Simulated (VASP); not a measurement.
# LiHfSe2 (P-3m1) in VASP: notebook

One crystal, LiHfSe2, is run at these levels: r2SCAN; tasks: single point.

All numbers are computed with VASP 6.6.1; they aren't measurements. Logs are shortened: lines on timing, memory, paths and dates and some standing lists are left out, and cuts for length are marked.

## (1) The structure

The structure is trigonal, space group P-3m1 (No. 164). The conventional cell has a = 3.706 Å, b = 3.706 Å, c = 6.600 Å, α = 90.00°, β = 90.00°, γ = 120.00°. Li (site symmetry -3m) has 6 Se at 2.71 Å as nearest neighbours. Around Hf (site symmetry -3m) lie 6 Se at 2.70 Å. Se (site symmetry 3m) is surrounded by 3 Hf at 2.70 Å and 3 Li at 2.71 Å.

The cell comes from a database or a generator and needn't be the stable form of this composition.

## (2) Single point, r2SCAN

POSCAR

```
LiHfSe2
1.0
    3.7059775173      0.0000000000      0.0000000000
   -1.8529887587      3.2094706758      0.0000000000
    0.0000000000      0.0000000000      6.5995639705
Li Hf Se
1 1 2
Direct
    0.0000000000      0.0000000000      0.5000000000
    0.0000000000      0.0000000000      0.0000000000
    0.3333333333      0.6666666667      0.2483033900
    0.6666666667      0.3333333333      0.7516966100
```

INCAR.step1

```
PREC     = Accurate       # precision mode
ENCUT    = 520            # plane-wave cutoff, eV
ISMEAR   = 0              # smearing method
SIGMA    = 0.1            # smearing width, eV
LREAL    = False          # projectors in reciprocal space
LASPH    = True           # aspherical terms in the spheres
NELM     = 80             # most SCF steps
NBANDS   = 20             # bands
GGA      = PE             # functional
ALGO     = Normal         # electronic algorithm
EDIFF    = 1E-4           # SCF threshold, eV
LWAVE    = True           # write WAVECAR
LCHARG   = False          # write CHGCAR
```

INCAR.step2

```
PREC     = Accurate       # precision mode
ENCUT    = 520            # plane-wave cutoff, eV
EDIFF    = 1E-6           # SCF threshold, eV
ISMEAR   = 0              # smearing method
SIGMA    = 0.1            # smearing width, eV
LREAL    = False          # projectors in reciprocal space
LASPH    = True           # aspherical terms in the spheres
NELM     = 80             # most SCF steps
ALGO     = Normal         # electronic algorithm
ISIF     = 2              # what is computed and relaxed
LWAVE    = False          # write WAVECAR
LCHARG   = True           # write CHGCAR
METAGGA  = R2SCAN         # meta-GGA
LMIXTAU  = True         
LELF     = True           # ELF
LVHAR    = True         
NBANDS   = 20             # bands
ISTART   = 1
```

KPOINTS

```
Automatic mesh
0
Gamma
  6 6 2
```

Potentials or basis: VASP PAW PBE potentials, release 64 (Li_sv, Hf_pv, Se).

Command:

```sh
$ cat potpaw_PBE.64/Li_sv/POTCAR potpaw_PBE.64/Hf_pv/POTCAR potpaw_PBE.64/Se/POTCAR > POTCAR
$ cp INCAR.step1 INCAR
$ mpirun -np 1 vasp_std > vasp.out
$ cp INCAR.step2 INCAR
$ mpirun -np 1 vasp_std > vasp.out
```

OUTCAR:

```text
PREC = Accurate
   ENCUT = 520
   EDIFF = 1E-6
   ISMEAR = 0
   LREAL = False
   LASPH = True
   NELM = 80
   ISIF = 2
   METAGGA = R2SCAN
   ISTART = 1

 ion  position               nearest neighbor table
   1  0.000  0.000  0.500-
   2  0.000  0.000  0.000-   3 2.70   4 2.70   3 2.70   4 2.70   4 2.70   3 2.70
   3  0.333  0.667  0.248-   2 2.70   2 2.70   2 2.70
   4  0.667  0.333  0.752-   2 2.70   2 2.70   2 2.70

  LATTYP: Found a hexagonal cell.
 ALAT       =     3.7059775173
 C/A-ratio  =     1.7807889928

  Lattice vectors:

 A1 = (   3.7059775173,   0.0000000000,   0.0000000000)
 A2 = (  -1.8529887587,   3.2094706758,   0.0000000000)
 A3 = (   0.0000000000,   0.0000000000,   6.5995639705)

Analysis of symmetry for initial positions (statically):
=====================================================================
 Subroutine PRICEL returns:
 Original cell was already a primitive cell.

 Routine SETGRP: Setting up the symmetry group for a
 hexagonal supercell.

 Subroutine GETGRP returns: Found 12 space group operations
 (whereof 12 operations were pure point group operations)
 out of a pool of 24 trial point group operations.

The static configuration has the point symmetry D_3d.

Analysis of symmetry for dynamics (positions and initial velocities):
=====================================================================
 Subroutine PRICEL returns:
 Original cell was already a primitive cell.

 Routine SETGRP: Setting up the symmetry group for a
 hexagonal supercell.

 Subroutine GETGRP returns: Found 12 space group operations
 (whereof 12 operations were pure point group operations)
 out of a pool of 24 trial point group operations.

The dynamic configuration has the point symmetry D_3d.

 Subroutine INISYM returns: Found 12 space group operations
 (whereof 12 operations are pure point group operations),
 and found     1 'primitive' translations

----------------------------------------------------------------------------------------

                                     Primitive cell

  volume of cell :      78.4967

[... 75 lines left out ...]
   ISPIN  =      1    spin polarized calculation?
   LNONCOLLINEAR =      F non collinear calculations
   LSORBIT =      F    spin-orbit coupling
   LASPH  =      T    aspherical Exc in radial PAW
   ENCUT  =  520.0 eV  38.22 Ry    6.18 a.u.   6.89  6.89 12.27*2*pi/ulx,y,z
   NELM   =     80;   NELMIN=  2; NELMDL=  0     # of ELM steps
   EDIFF  = 0.1E-05   stopping-criterion for ELM
   LREAL  =      F    real-space projection
   EDIFFG = 0.1E-04   stopping-criterion for IOM
   NSW    =      0    number of steps for IOM
   IBRION =     -1    ionic relax: 0-MD 1-quasi-New 2-CG
   NFREE  =      0    steps in history (QN), initial steepest desc. (CG)
   ISIF   =      2    stress and relaxation
   ISYM   =      2    0-nonsym 1-usesym 2-fastsym
   POTIM  = 0.5000    time-step for ionic-motion
   TEBEG  =    0.0;   TEEND  =   0.0 temperature during run
   PSTRESS=    0.0 pullay stress
   NELECT =      25.0000    total number of electrons
   NUPDOWN=      -1.0000    fix difference up-down
   EMIN   =  10.00;   EMAX   =-10.00  energy-range for DOS
   EFERMI =   0.00;   METHOD = LEGACY
   ISMEAR =     0;   SIGMA  =   0.10  broadening in eV -4-tet -1-fermi 0-gaus
   EFERMI_NEDOS =   21; number of points for ismear=-14 and -15
   IALGO  =     38    algorithm
   IMIX   =      4    mixing-type and parameters
     AMIX     =   0.40;   BMIX     =  1.00
     AMIX_MAG =   1.60;   BMIX_MAG =  1.00
  volume/ion in A,a.u.               =      19.62       132.43
  Fermi-wavevector in a.u.,A,eV,Ry     =   1.117989  2.112694 17.005926  1.249900
  Thomas-Fermi vector in A             =   2.254617
   LORBIT       =      0    0 simple, 1 ext, 2 COOP (PROOUT), +10 PAW based schemes
   METAGGA = R2SCAN    functional components
   LHFCALC =     F    Hartree Fock is set to
   AEXX    =    0.0000 exact exchange contribution
   IVDW    =     0    specifies the selected vdW correction
   LEPSILON=     F    determine dielectric tensor
   LRPA    =     F    only Hartree local field effects (RPA)
 non-spin polarized calculation
 Gauss-broadening in eV      SIGMA  =   0.10
  energy-cutoff  :      520.00
  volume of cell :       78.50
 maximum number of plane-waves:      2124
 NGX is ok and might be reduce to    28
   NGX = 13   NGY = 13   NGZ = 25

 number of electron      25.0000002 magnetization

 Free energy of the ion-electron system (eV)
  ---------------------------------------------------
  ext. energy  EPLUGINS =         0.00000000
  ---------------------------------------------------
  free energy    TOTEN  =       -82.08176211 eV

  energy without entropy =      -82.07663484  energy(sigma->0) =      -82.07919848

 E-fermi :   5.3437     XC(G=0): -10.4632

 val. band max:        5.2616803146   @ k =   0.1667   0.0000   0.0000
 cond. band min:       5.4041392654   @ k =   0.0000   0.0000   0.0000
 fundamental gap:      0.1424589508
 Fermi energy:         5.3437252566

 k-point     1 :       0.0000    0.0000    0.0000
  band No.  band energies     occupation
      1     -43.6301      2.00000
      2     -27.9093      2.00000
      3     -27.9081      2.00000
      4     -27.9081      2.00000
      5     -10.4500      2.00000
      6      -9.2867      2.00000
[... 311 lines left out ...]
     19      11.0447      0.00000
     20      11.1549      0.00000

------------------------ aborting loop because EDIFF is reached ----------------------------------------

  FORCE on cell =-STRESS in cart. coord.  units (eV):
  Direction    XX          YY          ZZ          XY          YZ          ZX
  --------------------------------------------------------------------------------------
  -------------------------------------------------------------------------------------
  Total       -0.1737437     -0.1737437      0.2155671      0.0000000      0.0000000      0.0000000
  in kB       -3.5462416     -3.5462416      4.3998889      0.0000000      0.0000000      0.0000000
  external PRESSURE =      -0.8975314 kB  Pullay stress =       0.0000000 kB

 VOLUME and BASIS-vectors are now :
 -----------------------------------------------------------------------------
  energy-cutoff  :      520.00
  volume of cell :       78.50
      direct lattice vectors                 reciprocal lattice vectors
     3.705977517  0.000000000  0.000000000     0.269834341  0.155788929  0.000000000
    -1.852988759  3.209470676  0.000000000     0.000000000  0.311577858  0.000000000
     0.000000000  0.000000000  6.599563971     0.000000000  0.000000000  0.151525162

 POSITION                                       TOTAL-FORCE (eV/Angst)
 -----------------------------------------------------------------------------------
      0.00000      0.00000      3.29978         0.000000      0.000000      0.000000
      0.00000      0.00000      0.00000         0.000000      0.000000      0.000000
     -0.00000      2.13965      1.63869         0.000000     -0.000000      0.014894
      1.85299      1.06982      4.96087        -0.000000      0.000000     -0.014894
 -----------------------------------------------------------------------------------
    total drift:                                0.000000      0.000000     -0.000000

  FREE ENERGIE OF THE ION-ELECTRON SYSTEM (eV)
  ---------------------------------------------------
  free  energy   TOTEN  =       -82.0817621119 eV

  energy  without entropy=      -82.0766348384  energy(sigma->0) =      -82.07919848
```

OUTCAR.step1:

```text
PREC = Accurate
   ENCUT = 520
   ISMEAR = 0
   LREAL = False
   LASPH = True
[... 539 lines left out ...]
      0.00000      0.00000      3.29978         0.000000      0.000000      0.000000
      0.00000      0.00000      0.00000         0.000000      0.000000      0.000000
     -0.00000      2.13965      1.63869        -0.000000     -0.000000      0.233387
      1.85299      1.06982      4.96087         0.000000      0.000000     -0.233387
 -----------------------------------------------------------------------------------
    total drift:                                0.000000      0.000000     -0.000000

  FREE ENERGIE OF THE ION-ELECTRON SYSTEM (eV)
  ---------------------------------------------------
  free  energy   TOTEN  =       -24.0275960705 eV

  energy  without entropy=      -24.0219426188  energy(sigma->0) =      -24.02476934
```

Run time: 2.1 min. Hardware: 1 thread of AMD EPYC 7R13 (Zen 3), shared host; peak memory 0.18 GiB.

What came out:

```
Free energy            : -82.0818 eV
Largest force          : 0.015 eV/Å
Band gap on the k mesh : none (metal or under the smearing width)
```

Forces in eV/Å, atoms in the order of the input:
```
Li   0.000  0.000  0.000
Hf   0.000  0.000  0.000
Se   0.000  0.000  0.015
Se   0.000  0.000 -0.015
```

Caveat: the k mesh is coarse (spacing up to 0.48 Å⁻¹), so the values aren't converged; the cutoff is under 1.25 times the usual one of these potentials, so pressure, stress and relaxed cells hold a basis-set (Pulay) error; the PAW data sets were made with another functional, which shifts forces and pressure a little.

## (3) Single point, r2SCAN

Edit POSCAR of step 2 so:

```diff
@@ -10,3 +10,3 @@
     0.0000000000      0.0000000000      0.0000000000
-    0.3333333333      0.6666666667      0.2483033900
-    0.6666666667      0.3333333333      0.7516966100
+    0.3333333300      0.6666666700      0.2483033900
+    0.6666666700      0.3333333300      0.7516966100
```

Edit INCAR.step1 of step 2 so:

```diff
@@ -6,3 +6,3 @@
 LASPH    = True           # aspherical terms in the spheres
-NELM     = 80             # most SCF steps
+NELM     = 60             # most SCF steps
 NBANDS   = 20             # bands
```

Edit INCAR.step2 of step 2 so:

```diff
@@ -7,3 +7,3 @@
 LASPH    = True           # aspherical terms in the spheres
-NELM     = 80             # most SCF steps
+NELM     = 60             # most SCF steps
 ALGO     = Normal         # electronic algorithm
@@ -11,7 +11,5 @@
 LWAVE    = False          # write WAVECAR
-LCHARG   = True           # write CHGCAR
+LCHARG   = False          # write CHGCAR
 METAGGA  = R2SCAN         # meta-GGA
 LMIXTAU  = True         
-LELF     = True           # ELF
-LVHAR    = True         
 NBANDS   = 20             # bands
```

KPOINTS

```
regular mesh
0
Gamma
  6 6 4
```

Potentials or basis: VASP PAW PBE potentials, release 64 (Li_sv, Hf_pv, Se).

Command:

```sh
$ cat potpaw_PBE.64/Li_sv/POTCAR potpaw_PBE.64/Hf_pv/POTCAR potpaw_PBE.64/Se/POTCAR > POTCAR
$ cp INCAR.step1 INCAR
$ mpirun -np 1 vasp_std > vasp.out
$ cp INCAR.step2 INCAR
$ mpirun -np 1 vasp_std > vasp.out
```

Wall time 2.5 min (1 thread of AMD EPYC 7R13 (Zen 3), shared host); peak memory 0.19 GiB.

The run converged. Its results:

* Free energy: -82.0719 eV
* Largest force: 0.006 eV/Å
* Band gap on the k mesh: none (metal or under the smearing width)

Forces on the atoms (eV/Å):
```
Li   0.000  0.000  0.000
Hf   0.000  0.000  0.000
Se   0.000  0.000 -0.006
Se   0.000  0.000  0.006
```

Levels at points of the mesh, in eV from the Fermi level:
```
           k point  band 9  band 10  band 11  band 12  band 13  band 14  band 15  band 16
(0.00, 0.00, 0.00)   -3.99    -2.75    -1.93    -1.93     0.03     0.53     0.53     2.86
(0.50, 0.00, 0.00)   -4.83    -4.79    -4.10    -3.39    -0.86     2.61     2.88     3.03
(0.00, 0.00, 0.50)   -3.95    -3.95    -2.03    -2.03     0.47     0.47     0.62     3.47
(0.50, 0.00, 0.50)   -5.02    -4.36    -3.52    -2.99    -1.22     2.59     2.79     2.90
```

Caveat: the cutoff is under 1.25 times the usual one of these potentials, so pressure, stress and relaxed cells hold a basis-set (Pulay) error; the PAW data sets were made with another functional, which shifts forces and pressure a little.

(Continued in part 2 of 2.)
